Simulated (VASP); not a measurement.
# Tl (P6_3/mmc) in VASP: further runs

Tl is run at these levels: RPBE; tasks: single point, relaxation of cell and atoms.

Program: VASP 6.6.1. These are calculated values, not measurements. Logs are shortened: lines on timing, memory, paths and dates and some standing lists are left out, and cuts for length are marked.

## Step 1: The cell of the first run

Symmetry: P6_3/mmc, No. 194, hexagonal system. The conventional cell has a = 3.690 Å, b = 3.690 Å, c = 5.731 Å, α = 90.00°, β = 90.00°, γ = 120.00°. Within 4.7 Å of Tl (site symmetry -6m2) lie 12 Tl at 3.57 to 3.69 Å.

## Step 2: Single point, RPBE

INCAR reads:

```
SYSTEM = Tl
  PREC = Accurate
  ENCUT = 520
  EDIFF = 1E-6
  ISMEAR = -1
  SIGMA = 0.05
  LREAL = .FALSE.
  LASPH = .TRUE.
  NELM = 60
  ALGO = Normal
  ISIF = 2
  LWAVE = .FALSE.
  LCHARG = .FALSE.
  GGA = RP
  NBANDS = 20
```

KPOINTS reads:

```
regular mesh
0
G
  11 11 6
  0 0 0
```

POSCAR reads:

```
Tl
1.0
    3.6902071052      0.0000000000      0.0000000000
   -1.8451035526      3.1958130983      0.0000000000
    0.0000000000      0.0000000000      5.7308785543
Tl
2
Direct
    0.3333333333      0.6666666667      0.2500000000
    0.6666666667      0.3333333333      0.7500000000
```

Potentials or basis: VASP PAW PBE potentials, release 64 (Tl_d).

Started as:

```console
cat potpaw_PBE.64/Tl_d/POTCAR > POTCAR
mpirun -np 1 vasp_std > vasp.out
```

OUTCAR:

```text
SYSTEM = Tl
   PREC = Accurate
   ENCUT = 520
   EDIFF = 1E-6
   ISMEAR = -1
   LREAL = .FALSE.
   LASPH = .TRUE.
   NELM = 60
   ISIF = 2
   GGA = RP

 ion  position               nearest neighbor table
   1  0.333  0.667  0.250-   2 3.57   2 3.57   2 3.57   2 3.57   2 3.57   2 3.57
   2  0.667  0.333  0.750-   1 3.57   1 3.57   1 3.57   1 3.57   1 3.57   1 3.57

  LATTYP: Found a hexagonal cell.
 ALAT       =     3.6902071052
 C/A-ratio  =     1.5529964555

  Lattice vectors:

 A1 = (   3.6902071052,   0.0000000000,   0.0000000000)
 A2 = (  -1.8451035526,   3.1958130983,   0.0000000000)
 A3 = (   0.0000000000,   0.0000000000,   5.7308785543)

Analysis of symmetry for initial positions (statically):
=====================================================================
 Subroutine PRICEL returns:
 Original cell was already a primitive cell.

 Routine SETGRP: Setting up the symmetry group for a
 hexagonal supercell.

 Subroutine GETGRP returns: Found 24 space group operations
 (whereof 12 operations were pure point group operations)
 out of a pool of 24 trial point group operations.

The static configuration has the point symmetry D_3d.
 The point group associated with its full space group is D_6h.

Analysis of symmetry for dynamics (positions and initial velocities):
=====================================================================
 Subroutine PRICEL returns:
 Original cell was already a primitive cell.

 Routine SETGRP: Setting up the symmetry group for a
 hexagonal supercell.

 Subroutine GETGRP returns: Found 24 space group operations
 (whereof 12 operations were pure point group operations)
 out of a pool of 24 trial point group operations.

The dynamic configuration has the point symmetry D_3d.
 The point group associated with its full space group is D_6h.

 Subroutine INISYM returns: Found 24 space group operations
 (whereof 12 operations are pure point group operations),
 and found     1 'primitive' translations

----------------------------------------------------------------------------------------

                                     Primitive cell

  volume of cell :      67.5855

  direct lattice vectors                    reciprocal lattice vectors
     3.690207105  0.000000000  0.000000000     0.270987501  0.156454706  0.000000000
    -1.845103553  3.195813098  0.000000000     0.000000000  0.312909413  0.000000000
     0.000000000  0.000000000  5.730878554     0.000000000  0.000000000  0.174493316

  length of vectors
     3.690207105  3.690207105  5.730878554     0.312909413  0.312909413  0.174493316

  position of ions in fractional coordinates (direct lattice)
     0.333333333  0.666666667  0.250000000
     0.666666667  0.333333333  0.750000000

  ion indices of the primitive-cell ions
   primitive index   ion index
                 1           1
                 2           2

----------------------------------------------------------------------------------------

 KPOINTS: regular mesh

Automatic generation of k-mesh.
 Grid dimensions read from file:
 generate k-points for:   11   11    6

 Generating k-lattice:

  Cartesian coordinates                     Fractional coordinates (reciprocal lattice)
     0.024635227  0.014223155  0.000000000     0.090909091  0.000000000  0.000000000
     0.000000000  0.028446310  0.000000000     0.000000000  0.090909091  0.000000000
     0.000000000  0.000000000  0.029082219     0.000000000  0.000000000  0.166666667

  Length of vectors
     0.028446310  0.028446310  0.029082219

  Shift w.r.t. Gamma in fractional coordinates (k-lattice)
     0.000000000  0.000000000  0.000000000

 Subroutine IBZKPT returns following result:
 ===========================================

 Found     64 irreducible k-points:

 Following reciprocal coordinates:
            Coordinates               Weight
  0.000000  0.000000  0.000000      1.000000
  0.090909 -0.000000  0.000000      6.000000
  0.181818  0.000000  0.000000      6.000000
  0.272727 -0.000000  0.000000      6.000000
  0.363636 -0.000000  0.000000      6.000000
  0.454545 -0.000000  0.000000      6.000000
[... 16 lines left out ...]
  0.090909  0.090909  0.166667     12.000000
  0.181818  0.090909  0.166667     24.000000
 [... further k-points ...]
   k-points           NKPTS =     64   k-points in BZ     NKDIM =     64   number of bands    NBANDS=     20
   number of dos      NEDOS =    301   number of ions     NIONS =      2
   total plane-waves  NPLWV =  37632
   dimension x,y,z NGX =    28 NGY =   28 NGZ =   48
   dimension x,y,z NGXF=    56 NGYF=   56 NGZF=   96
   ions per type =               2
   NGX,Y,Z   is equivalent  to a cutoff of  12.61, 12.61, 13.92 a.u.
   NGXF,Y,Z  is equivalent  to a cutoff of  25.23, 25.23, 27.85 a.u.
 SYSTEM =  Tl
   PREC   = accura    normal or accurate (medium, high low for compatibility)
   ISTART =      0    job   : 0-new  1-cont  2-samecut
   ICHARG =      2    charge: 1-file 2-atom 10-const
   ISPIN  =      1    spin polarized calculation?
   LNONCOLLINEAR =      F non collinear calculations
   LSORBIT =      F    spin-orbit coupling
   LASPH  =      T    aspherical Exc in radial PAW
   ENCUT  =  520.0 eV  38.22 Ry    6.18 a.u.   6.86  6.86 10.66*2*pi/ulx,y,z
   NELM   =     60;   NELMIN=  2; NELMDL= -5     # of ELM steps
   EDIFF  = 0.1E-05   stopping-criterion for ELM
   LREAL  =      F    real-space projection
   EDIFFG = 0.1E-04   stopping-criterion for IOM
   NSW    =      0    number of steps for IOM
   IBRION =     -1    ionic relax: 0-MD 1-quasi-New 2-CG
   NFREE  =      0    steps in history (QN), initial steepest desc. (CG)
   ISIF   =      2    stress and relaxation
   ISYM   =      2    0-nonsym 1-usesym 2-fastsym
   POTIM  = 0.5000    time-step for ionic-motion
   TEBEG  =    0.0;   TEEND  =   0.0 temperature during run
   PSTRESS=    0.0 pullay stress
   NELECT =      26.0000    total number of electrons
   NUPDOWN=      -1.0000    fix difference up-down
   EMIN   =  10.00;   EMAX   =-10.00  energy-range for DOS
   EFERMI =   0.00;   METHOD = LEGACY
   ISMEAR =    -1;   SIGMA  =   0.05  broadening in eV -4-tet -1-fermi 0-gaus
   EFERMI_NEDOS =   21; number of points for ismear=-14 and -15
   IALGO  =     38    algorithm
   IMIX   =      4    mixing-type and parameters
     AMIX     =   0.40;   BMIX     =  1.00
     AMIX_MAG =   1.60;   BMIX_MAG =  1.00
  volume/ion in A,a.u.               =      33.79       228.04
  Fermi-wavevector in a.u.,A,eV,Ry     =   1.190643  2.249989 19.288032  1.417630
  Thomas-Fermi vector in A             =   2.326723
   LORBIT       =      0    0 simple, 1 ext, 2 COOP (PROOUT), +10 PAW based schemes
   GGA     = RP    functional components
   LHFCALC =     F    Hartree Fock is set to
   AEXX    =    0.0000 exact exchange contribution
   IVDW    =     0    specifies the selected vdW correction
   LEPSILON=     F    determine dielectric tensor
   LRPA    =     F    only Hartree local field effects (RPA)
 non-spin polarized calculation
  energy-cutoff  :      520.00
  volume of cell :       67.59
 maximum number of plane-waves:      1834
 NGX is ok and might be reduce to    28
   NGX = 13   NGY = 13   NGZ = 21

 number of electron      26.0000001 magnetization

 Free energy of the ion-electron system (eV)
  ---------------------------------------------------
  ext. energy  EPLUGINS =         0.00000000
  ---------------------------------------------------
  free energy    TOTEN  =        -3.68830848 eV

  energy without entropy =       -3.67892120  energy(sigma->0) =       -3.68361484

 E-fermi :   5.0795     XC(G=0):  -9.2421

 val. band max:        5.0522122252   @ k =   0.1818   0.1818   0.1667
 cond. band min:       5.1086428572   @ k =   0.2727   0.1818   0.0000
 fundamental gap:      0.0564306320
 Fermi energy:         5.0795125245

 k-point     1 :       0.0000    0.0000    0.0000
  band No.  band energies     occupation
      1      -6.4689      2.00000
      2      -6.3521      2.00000
      3      -6.3521      2.00000
      4      -6.3389      2.00000
      5      -6.3169      2.00000
      6      -6.3169      2.00000
[... 12 lines left out ...]
     19      14.7387      0.00000
     20      15.0090      0.00000

 k-point     2 :       0.0909   -0.0000    0.0000
  band No.  band energies     occupation
      1      -6.4580      2.00000
      2      -6.3766      2.00000
      3      -6.3309      2.00000
      4      -6.3159      2.00000
      5      -6.3101      2.00000
      6      -6.3094      2.00000
[... 12 lines left out ...]
     19      15.0308      0.00000
     20      15.4751      0.00000

 k-point     3 :       0.1818    0.0000    0.0000
  band No.  band energies     occupation
      1      -6.4659      2.00000
      2      -6.3766      2.00000
      3      -6.3421      2.00000
      4      -6.3346      2.00000
      5      -6.3112      2.00000
      6      -6.2741      2.00000
[... 12 lines left out ...]
     19      13.9508      0.00000
     20      16.0035      0.00000

 k-point     4 :       0.2727   -0.0000    0.0000
  band No.  band energies     occupation
      1      -6.5078      2.00000
      2      -6.3905      2.00000
      3      -6.3729      2.00000
      4      -6.3647      2.00000
      5      -6.2824      2.00000
      6      -6.1993      2.00000
[... 12 lines left out ...]
     19      13.2016      0.00000
     20      15.1617      0.00000

 k-point     5 :       0.3636   -0.0000    0.0000
  band No.  band energies     occupation
      1      -6.5482      2.00000
      2      -6.4403      2.00000
      3      -6.3903      2.00000
      4      -6.3888      2.00000
      5      -6.2439      2.00000
      6      -6.1969      2.00000
[... 12 lines left out ...]
     19      12.6638      0.00000
     20      14.6066      0.00000
[... 353 lines left out ...]
      6      -6.2099      2.00000
[... 12 lines left out ...]
     19      12.7378      0.00000
     20      14.0141      0.00000

 k-point    22 :       0.4545   -0.0000    0.1667
  band No.  band energies     occupation
      1      -6.5571      2.00000
      2      -6.4994      2.00000
      3      -6.3887      2.00000
      4      -6.3813      2.00000
      5      -6.2810      2.00000
      6      -6.1911      2.00000
[... 12 lines left out ...]
     19      12.4712      0.00000
     20      13.7691      0.00000

 k-point    23 :       0.0909    0.0909    0.1667
  band No.  band energies     occupation
      1      -6.4411      2.00000
      2      -6.3976      2.00000
      3      -6.3534      2.00000
      4      -6.3386      2.00000
      5      -6.3163      2.00000
      6      -6.2818      2.00000
[... 12 lines left out ...]
     19      14.7434      0.00000
     20      15.1625      0.00000

 k-point    24 :       0.1818    0.0909    0.1667
  band No.  band energies     occupation
      1      -6.4618      2.00000
      2      -6.3985      2.00000
      3      -6.3769      2.00000
      4      -6.3464      2.00000
      5      -6.2992      2.00000
      6      -6.2322      2.00000
[... 12 lines left out ...]
     19      14.3010      0.00000
     20      15.2122      0.00000

 [... further k-points ...]
[... 5 lines left out ...]
  --------------------------------------------------------------------------------------
  -------------------------------------------------------------------------------------
  Total       -0.0255446     -0.0255446     -0.0269868      0.0000000      0.0000000      0.0000000
  in kB       -0.6055586     -0.6055586     -0.6397472      0.0000000      0.0000000      0.0000000
  external PRESSURE =      -0.6169548 kB  Pullay stress =       0.0000000 kB

 VOLUME and BASIS-vectors are now :
 -----------------------------------------------------------------------------
  energy-cutoff  :      520.00
  volume of cell :       67.59
      direct lattice vectors                 reciprocal lattice vectors
     3.690207105  0.000000000  0.000000000     0.270987501  0.156454706  0.000000000
    -1.845103553  3.195813098  0.000000000     0.000000000  0.312909413  0.000000000
     0.000000000  0.000000000  5.730878554     0.000000000  0.000000000  0.174493316

 POSITION                                       TOTAL-FORCE (eV/Angst)
 -----------------------------------------------------------------------------------
     -0.00000      2.13054      1.43272         0.000000     -0.000000      0.000000
      1.84510      1.06527      4.29816        -0.000000      0.000000      0.000000
 -----------------------------------------------------------------------------------
    total drift:                               -0.000000      0.000000     -0.000000

  FREE ENERGIE OF THE ION-ELECTRON SYSTEM (eV)
  ---------------------------------------------------
  free  energy   TOTEN  =        -3.6883084821 eV

  energy  without entropy=       -3.6789212002  energy(sigma->0) =       -3.68361484
```

Run time: 32 s. Hardware: 1 thread of AMD EPYC 9R14 (Zen 4), shared host; peak memory 0.19 GiB.

What came out:

* Free energy: -3.6883 eV
* Pressure: -0.1 GPa
* Band gap on the k mesh: zero (band 13 reaches 8.31 eV, above the bottom of band 14 at 3.49 eV)

Caveat: the PAW data sets were made with another functional, which shifts forces and pressure a little; spin-orbit coupling is left out, which moves the levels of the heavy elements.

## Step 3: Relaxation of cell and atoms, RPBE

This run uses another cell than the first one, of 28.76 Å³/atom, 0.851 times its volume.

INCAR reads:

```
ALGO = Normal ; EDIFF = 1E-7
EDIFFG = -0.01 ; ENCUT = 600
GGA = RP ; IBRION = 2
ISIF = 3 ; ISMEAR = -1
LASPH = True ; LCHARG = False
LREAL = False ; LWAVE = False
NELM = 80 ; NSW = 80
PREC = Accurate ; SIGMA = 0.05
```

KPOINTS reads:

```
k-points
0
Gamma
  11 11 6
```

POSCAR reads:

```
Tl
1.0
    3.4630000000      0.0000000000      0.0000000000
   -1.7315000000      2.9990459733      0.0000000000
    0.0000000000      0.0000000000      5.5390000000
Tl
2
Direct
    0.3333333333      0.6666666667      0.2500000000
    0.6666666667      0.3333333333      0.7500000000
```

Potentials or basis: VASP PAW PBE potentials, release 64 (Tl_d).

Started as:

```console
cat potpaw_PBE.64/Tl_d/POTCAR > POTCAR
mpirun -np 1 vasp_std > vasp.out
```

Run time: 3.2 min. Hardware: 1 thread of AMD EPYC 9R14 (Zen 4), shared host; peak memory 0.2 GiB.

The run converged. Its results:

```yaml
Free_energy: -3.6850 eV
Relaxed_volume: 33.70 Å³/atom
Relaxed_cell: a = 3.686 Å, b = 3.686 Å, c = 5.729 Å, α = 90.00°, β = 90.00°, γ = 120.00°
Space_group_after_relaxing_to_0.05_Å: P6_3/mmc (No. 194)
Energy_gained_by_relaxing: 63.0 meV/atom
Ionic_steps: 9
Pressure_after_relaxing: 0.0 GPa
Band_gap_on_the_k_mesh: zero (band 13 reaches 8.33 eV, above the bottom of band 14 at 3.50 eV)
```

The path:
| step | energy change (eV) | largest force (eV/Å) | pressure (GPa) | volume (Å³) |
| --- | --- | --- | --- | --- |
| 1 | 0.0000 | 0.0000 | 4.83 | 57.53 |
| 2 | -0.1183 | 0.0000 | 0.71 | 65.05 |
| 3 | -0.1225 | 0.0000 | -0.09 | 67.46 |
| 4 | -0.1226 | 0.0000 | -0.01 | 67.16 |
| 5 | -0.1226 | 0.0000 | 0.05 | 66.95 |
| 6 | -0.1241 | 0.0000 | 0.05 | 67.03 |
| 7 | -0.1259 | 0.0000 | 0.05 | 67.19 |
| 8 | -0.1260 | 0.0000 | 0.05 | 67.23 |
| 9 | -0.1261 | 0.0000 | 0.00 | 67.41 |

Final structure:
```
Tl
1.0
     3.68607    0.00000    0.00000
    -1.84303    3.19223    0.00000
     0.00000    0.00000    5.72870
Tl
2
Direct
  0.33333 0.66667 0.25000
  0.66667 0.33333 0.75000
```

Levels at points of the mesh, in eV from the Fermi level:
```tsv
k point	band 11	band 12	band 13	band 14	band 15	band 16
(0.00, 0.00, 0.00)	-8.98	-4.90	-2.08	6.70	6.70	8.52
(0.00, 0.00, 0.50)	-7.73	-7.73	3.21	3.21	7.58	7.58
```

Caveat: the volume moved by over 15 % at a fixed basis, so the end points are rough; the PAW data sets were made with another functional, which shifts forces and pressure a little; spin-orbit coupling is left out, which moves the levels of the heavy elements; the volume moved by +17 % from the deposited cell, more than functionals usually miss.
